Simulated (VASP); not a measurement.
# RbGdSe2 (R-3m) in VASP: single point with LDA

Aim: the single point of RbGdSe2 with LDA.

All numbers are computed with VASP 6.6.1; they aren't measurements. Logs are shortened: lines on timing, memory, paths and dates and some standing lists are left out, and cuts for length are marked.

**1. The cell of the first run**

The structure is trigonal, space group R-3m (No. 166). Conventional cell: a = 4.247 Å, b = 4.247 Å, c = 23.689 Å, α = 90.00°, β = 90.00°, γ = 120.00°. Rb (site symmetry -3m) has 6 Se at 3.41 Å and 6 Rb at 4.25 Å and 6 Gd at 4.65 Å within 4.7 Å. Gd (site symmetry -3m) has 6 Se at 2.91 Å within 3.8 Å. Se (site symmetry 3m) has 3 Gd at 2.91 Å and 3 Rb at 3.41 Å within 3.8 Å.

**2. Single point, LDA, collinear spin, ferromagnetic start**

The input, INCAR:

```
PREC = Accurate
ENCUT = 520
EDIFF = 1E-6
ISMEAR = -1
SIGMA = 0.05
LREAL = False
LASPH = True
NELM = 150
ALGO = Normal
ISIF = 2
LWAVE = False
LCHARG = False
ISPIN = 2
MAGMOM = 0 7 0 0
LORBIT = 11
LMAXMIX = 6
GGA = CA
NBANDS = 32
```

The input, KPOINTS:

```
regular mesh
0
Gamma
  6 6 6
```

The input, POSCAR:

```
RbGdSe2
1.0
    2.1236500000      1.2260898992      7.8963333333
   -2.1236500000      1.2260898992      7.8963333333
    0.0000000000     -2.4521797983      7.8963333333
Rb Gd Se
1 1 2
Direct
    0.0000000000      0.0000000000      0.0000000000
    0.5000000000      0.5000000000      0.5000000000
    0.2331400000      0.2331400000      0.2331400000
    0.7668600000      0.7668600000      0.7668600000
```

Potentials or basis: VASP PAW PBE potentials, release 64 (Rb_sv, Gd, Se).

Command:

```sh
$ cat potpaw_PBE.64/Rb_sv/POTCAR potpaw_PBE.64/Gd/POTCAR potpaw_PBE.64/Se/POTCAR > POTCAR
$ mpirun -np 1 vasp_std > vasp.out
```

OUTCAR:

```text
PREC = Accurate
   ENCUT = 520
   EDIFF = 1E-6
   ISMEAR = -1
   LREAL = False
   LASPH = True
   NELM = 150
   ISIF = 2
   ISPIN = 2
   LORBIT = 11
   GGA = CA

 ion  position               nearest neighbor table
   1  0.000  0.000  0.000-   4 3.41   3 3.41   4 3.41   4 3.41   3 3.41   3 3.41   2 4.65   2 4.65
                             2 4.65   2 4.65   2 4.65   2 4.65
   2  0.500  0.500  0.500-   3 2.91   4 2.91   3 2.91   3 2.91   4 2.91   4 2.91   1 4.65   1 4.65
                             1 4.65   1 4.65   1 4.65   1 4.65
   3  0.233  0.233  0.233-   2 2.91   2 2.91   2 2.91   1 3.41   1 3.41   1 3.41
   4  0.767  0.767  0.767-   2 2.91   2 2.91   2 2.91   1 3.41   1 3.41   1 3.41

  LATTYP: Found a trigonal (rhomboedric) cell.
 ALAT       =     8.2683290860
 COS(alpha) =     0.8680648933

  Lattice vectors:

 A1 = (   2.1236500000,   1.2260898992,   7.8963333333)
 A2 = (  -2.1236500000,   1.2260898992,   7.8963333333)
 A3 = (   0.0000000000,  -2.4521797983,   7.8963333333)

Analysis of symmetry for initial positions (statically):
=====================================================================
 Subroutine PRICEL returns:
 Original cell was already a primitive cell.

 Routine SETGRP: Setting up the symmetry group for a
 trigonal (rhombohedral) supercell.

 Subroutine GETGRP returns: Found 12 space group operations
 (whereof 12 operations were pure point group operations)
 out of a pool of 12 trial point group operations.

The static configuration has the point symmetry D_3d.

Analysis of symmetry for dynamics (positions and initial velocities):
=====================================================================
 Subroutine PRICEL returns:
 Original cell was already a primitive cell.

 Routine SETGRP: Setting up the symmetry group for a
 trigonal (rhombohedral) supercell.

 Subroutine GETGRP returns: Found 12 space group operations
 (whereof 12 operations were pure point group operations)
 out of a pool of 12 trial point group operations.

The dynamic configuration has the point symmetry D_3d.

Analysis of structural, dynamic, and magnetic symmetry:
=====================================================================
 Subroutine PRICEL returns:
 Original cell was already a primitive cell.

 Routine SETGRP: Setting up the symmetry group for a
 trigonal (rhombohedral) supercell.

 Subroutine GETGRP returns: Found 12 space group operations
 (whereof 12 operations were pure point group operations)
 out of a pool of 12 trial point group operations.

The overall configuration has the point symmetry D_3d.

 Subroutine INISYM returns: Found 12 space group operations
 (whereof 12 operations are pure point group operations),
 and found     1 'primitive' translations

----------------------------------------------------------------------------------------

                                     Primitive cell

  volume of cell :     123.3622

  direct lattice vectors                    reciprocal lattice vectors
     2.123650000  1.226089899  7.896333333     0.235443694  0.135933480  0.042213686
    -2.123650000  1.226089899  7.896333333    -0.235443694  0.135933480  0.042213686
     0.000000000 -2.452179798  7.896333333     0.000000000 -0.271866960  0.042213686

  length of vectors
     8.268329086  8.268329086  8.268329086     0.275124770  0.275124770  0.275124770

  position of ions in fractional coordinates (direct lattice)
     0.000000000  0.000000000  0.000000000
     0.500000000  0.500000000  0.500000000
     0.233140000  0.233140000  0.233140000
     0.766860000  0.766860000  0.766860000

  ion indices of the primitive-cell ions
   primitive index   ion index
                 1           1
                 2           2
                 3           3
                 4           4

----------------------------------------------------------------------------------------

 KPOINTS: regular mesh

Automatic generation of k-mesh.
 Grid dimensions read from file:
 generate k-points for:    6    6    6

 Generating k-lattice:

  Cartesian coordinates                     Fractional coordinates (reciprocal lattice)
     0.039240616  0.022655580  0.007035614     0.166666667  0.000000000  0.000000000
    -0.039240616  0.022655580  0.007035614     0.000000000  0.166666667  0.000000000
     0.000000000 -0.045311160  0.007035614     0.000000000  0.000000000  0.166666667

  Length of vectors
     0.045854128  0.045854128  0.045854128

  Shift w.r.t. Gamma in fractional coordinates (k-lattice)
     0.000000000  0.000000000  0.000000000

 Subroutine IBZKPT returns following result:
 ===========================================

 Found     32 irreducible k-points:

 Following reciprocal coordinates:
            Coordinates               Weight
  0.000000  0.000000  0.000000      1.000000
  0.166667  0.000000  0.000000      6.000000
  0.333333  0.000000 -0.000000      6.000000
  0.500000  0.000000  0.000000      3.000000
  0.166667  0.166667  0.000000      6.000000
  0.333333  0.166667  0.000000     12.000000
[... 16 lines left out ...]
  0.500000  0.500000  0.166667      6.000000
 -0.333333  0.500000  0.166667     12.000000
 [... further k-points ...]
   k-points           NKPTS =     32   k-points in BZ     NKDIM =     32   number of bands    NBANDS=     32
   number of dos      NEDOS =    301   number of ions     NIONS =      4
   total plane-waves  NPLWV = 262144
   dimension x,y,z NGX =    64 NGY =   64 NGZ =   64
   dimension x,y,z NGXF=   128 NGYF=  128 NGZF=  128
   ions per type =               1   1   2
   NGX,Y,Z   is equivalent  to a cutoff of  12.87, 12.87, 12.87 a.u.
   NGXF,Y,Z  is equivalent  to a cutoff of  25.74, 25.74, 25.74 a.u.
 SYSTEM =  unknown system
   PREC   = accura    normal or accurate (medium, high low for compatibility)
   ISTART =      0    job   : 0-new  1-cont  2-samecut
   ICHARG =      2    charge: 1-file 2-atom 10-const
   ISPIN  =      2    spin polarized calculation?
   LNONCOLLINEAR =      F non collinear calculations
   LSORBIT =      F    spin-orbit coupling
   LASPH  =      T    aspherical Exc in radial PAW
   ENCUT  =  520.0 eV  38.22 Ry    6.18 a.u.  15.37 15.37 15.37*2*pi/ulx,y,z
   NELM   =    150;   NELMIN=  2; NELMDL= -5     # of ELM steps
   EDIFF  = 0.1E-05   stopping-criterion for ELM
   LREAL  =      F    real-space projection
   EDIFFG = 0.1E-04   stopping-criterion for IOM
   NSW    =      0    number of steps for IOM
   IBRION =     -1    ionic relax: 0-MD 1-quasi-New 2-CG
   NFREE  =      0    steps in history (QN), initial steepest desc. (CG)
   ISIF   =      2    stress and relaxation
   ISYM   =      2    0-nonsym 1-usesym 2-fastsym
   POTIM  = 0.5000    time-step for ionic-motion
   TEBEG  =    0.0;   TEEND  =   0.0 temperature during run
   PSTRESS=    0.0 pullay stress
   NELECT =      39.0000    total number of electrons
   NUPDOWN=      -1.0000    fix difference up-down
   EMIN   =  10.00;   EMAX   =-10.00  energy-range for DOS
   EFERMI =   0.00;   METHOD = LEGACY
   ISMEAR =    -1;   SIGMA  =   0.05  broadening in eV -4-tet -1-fermi 0-gaus
   EFERMI_NEDOS =   21; number of points for ismear=-14 and -15
   IALGO  =     38    algorithm
   IMIX   =      4    mixing-type and parameters
     AMIX     =   0.40;   BMIX     =  1.00
     AMIX_MAG =   1.60;   BMIX_MAG =  1.00
  volume/ion in A,a.u.               =      30.84       208.12
  Fermi-wavevector in a.u.,A,eV,Ry     =   1.115242  2.107501 16.922440  1.243764
  Thomas-Fermi vector in A             =   2.251845
   LORBIT       =     11    0 simple, 1 ext, 2 COOP (PROOUT), +10 PAW based schemes
   GGA     = CA    functional components
   LHFCALC =     F    Hartree Fock is set to
   AEXX    =    0.0000 exact exchange contribution
   IVDW    =     0    specifies the selected vdW correction
   LEPSILON=     F    determine dielectric tensor
   LRPA    =     F    only Hartree local field effects (RPA)
 spin polarized calculation
  energy-cutoff  :      520.00
  volume of cell :      123.36
 maximum number of plane-waves:      3344
 NGX is ok and might be reduce to    64
   NGX = 31   NGY = 31   NGZ = 31

 number of electron      39.0000000 magnetization       7.0008982

 Free energy of the ion-electron system (eV)
  ---------------------------------------------------
  ext. energy  EPLUGINS =         0.00000000
  ---------------------------------------------------
  free energy    TOTEN  =       -28.17504106 eV

  energy without entropy =      -28.17503492  energy(sigma->0) =      -28.17503799

 E-fermi :   1.7183     XC(G=0):  -9.1666

 val. band max:        1.2968974679   @ k =   0.0000   0.0000   0.0000
 cond. band min:       2.3463082530   @ k =   0.5000   0.5000   0.5000
 fundamental gap:      1.0494107851
 Fermi energy:         1.7182869638

 spin component 1

 k-point     1 :       0.0000    0.0000    0.0000
  band No.  band energies     occupation
      1     -42.6957      1.00000
      2     -24.7791      1.00000
      3     -20.3173      1.00000
      4     -20.1962      1.00000
      5     -20.1962      1.00000
      6     -10.5563      1.00000
[... 805 lines left out ...]
     30       7.2966      0.00000
     31       7.5326      0.00000

 [... further k-points ...]

 spin component 2

 k-point     1 :       0.0000    0.0000    0.0000
  band No.  band energies     occupation
      1     -39.8656      1.00000
      2     -24.7789      1.00000
      3     -18.3050      1.00000
      4     -18.1347      1.00000
      5     -18.1347      1.00000
      6     -10.5183      1.00000
[... 805 lines left out ...]
     30       7.6490      0.00000
     31       7.8434      0.00000

 [... further k-points ...]

 [bands above 31 left out]

------------------------ aborting loop because EDIFF is reached ----------------------------------------

  FORCE on cell =-STRESS in cart. coord.  units (eV):
  Direction    XX          YY          ZZ          XY          YZ          ZX
  --------------------------------------------------------------------------------------
  -------------------------------------------------------------------------------------
  Total       -1.8540507     -1.8540507     -1.9628541      0.0000000     -0.0000000      0.0000000
  in kB      -24.0796521    -24.0796521    -25.4927463      0.0000000     -0.0000000      0.0000000
  external PRESSURE =     -24.5506835 kB  Pullay stress =       0.0000000 kB

 VOLUME and BASIS-vectors are now :
 -----------------------------------------------------------------------------
  energy-cutoff  :      520.00
  volume of cell :      123.36
      direct lattice vectors                 reciprocal lattice vectors
     2.123650000  1.226089899  7.896333333     0.235443694  0.135933480  0.042213686
    -2.123650000  1.226089899  7.896333333    -0.235443694  0.135933480  0.042213686
     0.000000000 -2.452179798  7.896333333     0.000000000 -0.271866960  0.042213686

 POSITION                                       TOTAL-FORCE (eV/Angst)
 -----------------------------------------------------------------------------------
      0.00000      0.00000      0.00000        -0.000000      0.000000      0.000000
      0.00000      0.00000     11.84450         0.000000      0.000000      0.000000
      0.00000      0.00000      5.52285         0.000000     -0.000000     -0.231136
      0.00000      0.00000     18.16615         0.000000      0.000000      0.231136
 -----------------------------------------------------------------------------------
    total drift:                                0.000000      0.000000     -0.000000

  FREE ENERGIE OF THE ION-ELECTRON SYSTEM (eV)
  ---------------------------------------------------
  free  energy   TOTEN  =       -28.1750410558 eV

  energy  without entropy=      -28.1750349225  energy(sigma->0) =      -28.17503799

 total charge

# of ion       s       p       d       f       tot
--------------------------------------------------
    1        1.940   5.351   0.035   0.000   7.327
    2        2.024   5.592   0.451   7.047  15.114
    3        1.445   2.436   0.009   0.000   3.890
    4        1.445   2.436   0.009   0.000   3.890
--------------------------------------------------
tot          6.853  15.816   0.503   7.047  30.220

 magnetization (x)

# of ion       s       p       d       f       tot
--------------------------------------------------
    1        0.000  -0.000   0.000   0.000   0.000
    2       -0.002  -0.059   0.051   6.772   6.763
    3       -0.001   0.001   0.001   0.000   0.001
    4       -0.001   0.001   0.001   0.000   0.001
--------------------------------------------------
tot         -0.003  -0.058   0.054   6.772   6.764
```

It took 42 min on 1 thread of Intel Xeon Platinum 8259CL at 2.50GHz (Skylake/Cascade Lake), shared host; peak memory 0.63 GiB.

Results:

* Free energy: -28.1750 eV
* Pressure: -2.5 GPa
* Largest force: 0.231 eV/Å
* Band gap on the k mesh: 1.05 eV (least direct gap 1.06 eV)
* Net moment: 7.00 μB per cell
* Site moments: Rb +0.00; Gd +6.76; Se +0.00 μB
* Valence electrons inside the program's atomic spheres: Rb 7.33; Gd 15.11; Se 3.89

Forces in eV/Å, atoms in the order of the input:
```
Rb   0.000  0.000  0.000
Gd   0.000  0.000  0.000
Se   0.000  0.000 -0.231
Se   0.000  0.000  0.231
```

Stress tensor (GPa, compression positive):
```
-2.41  0.00  0.00
 0.00 -2.41  0.00
 0.00  0.00 -2.55
```

Caveat: the PAW data sets were made with another functional, which shifts forces and pressure a little; spin-orbit coupling is left out, which moves the levels of the heavy elements; a cell with one magnetic atom can't hold antiferromagnetic order, which such compounds often take; semilocal functionals describe open f shells poorly, which spoils levels, moments and volumes. A k mesh can miss the band edges.
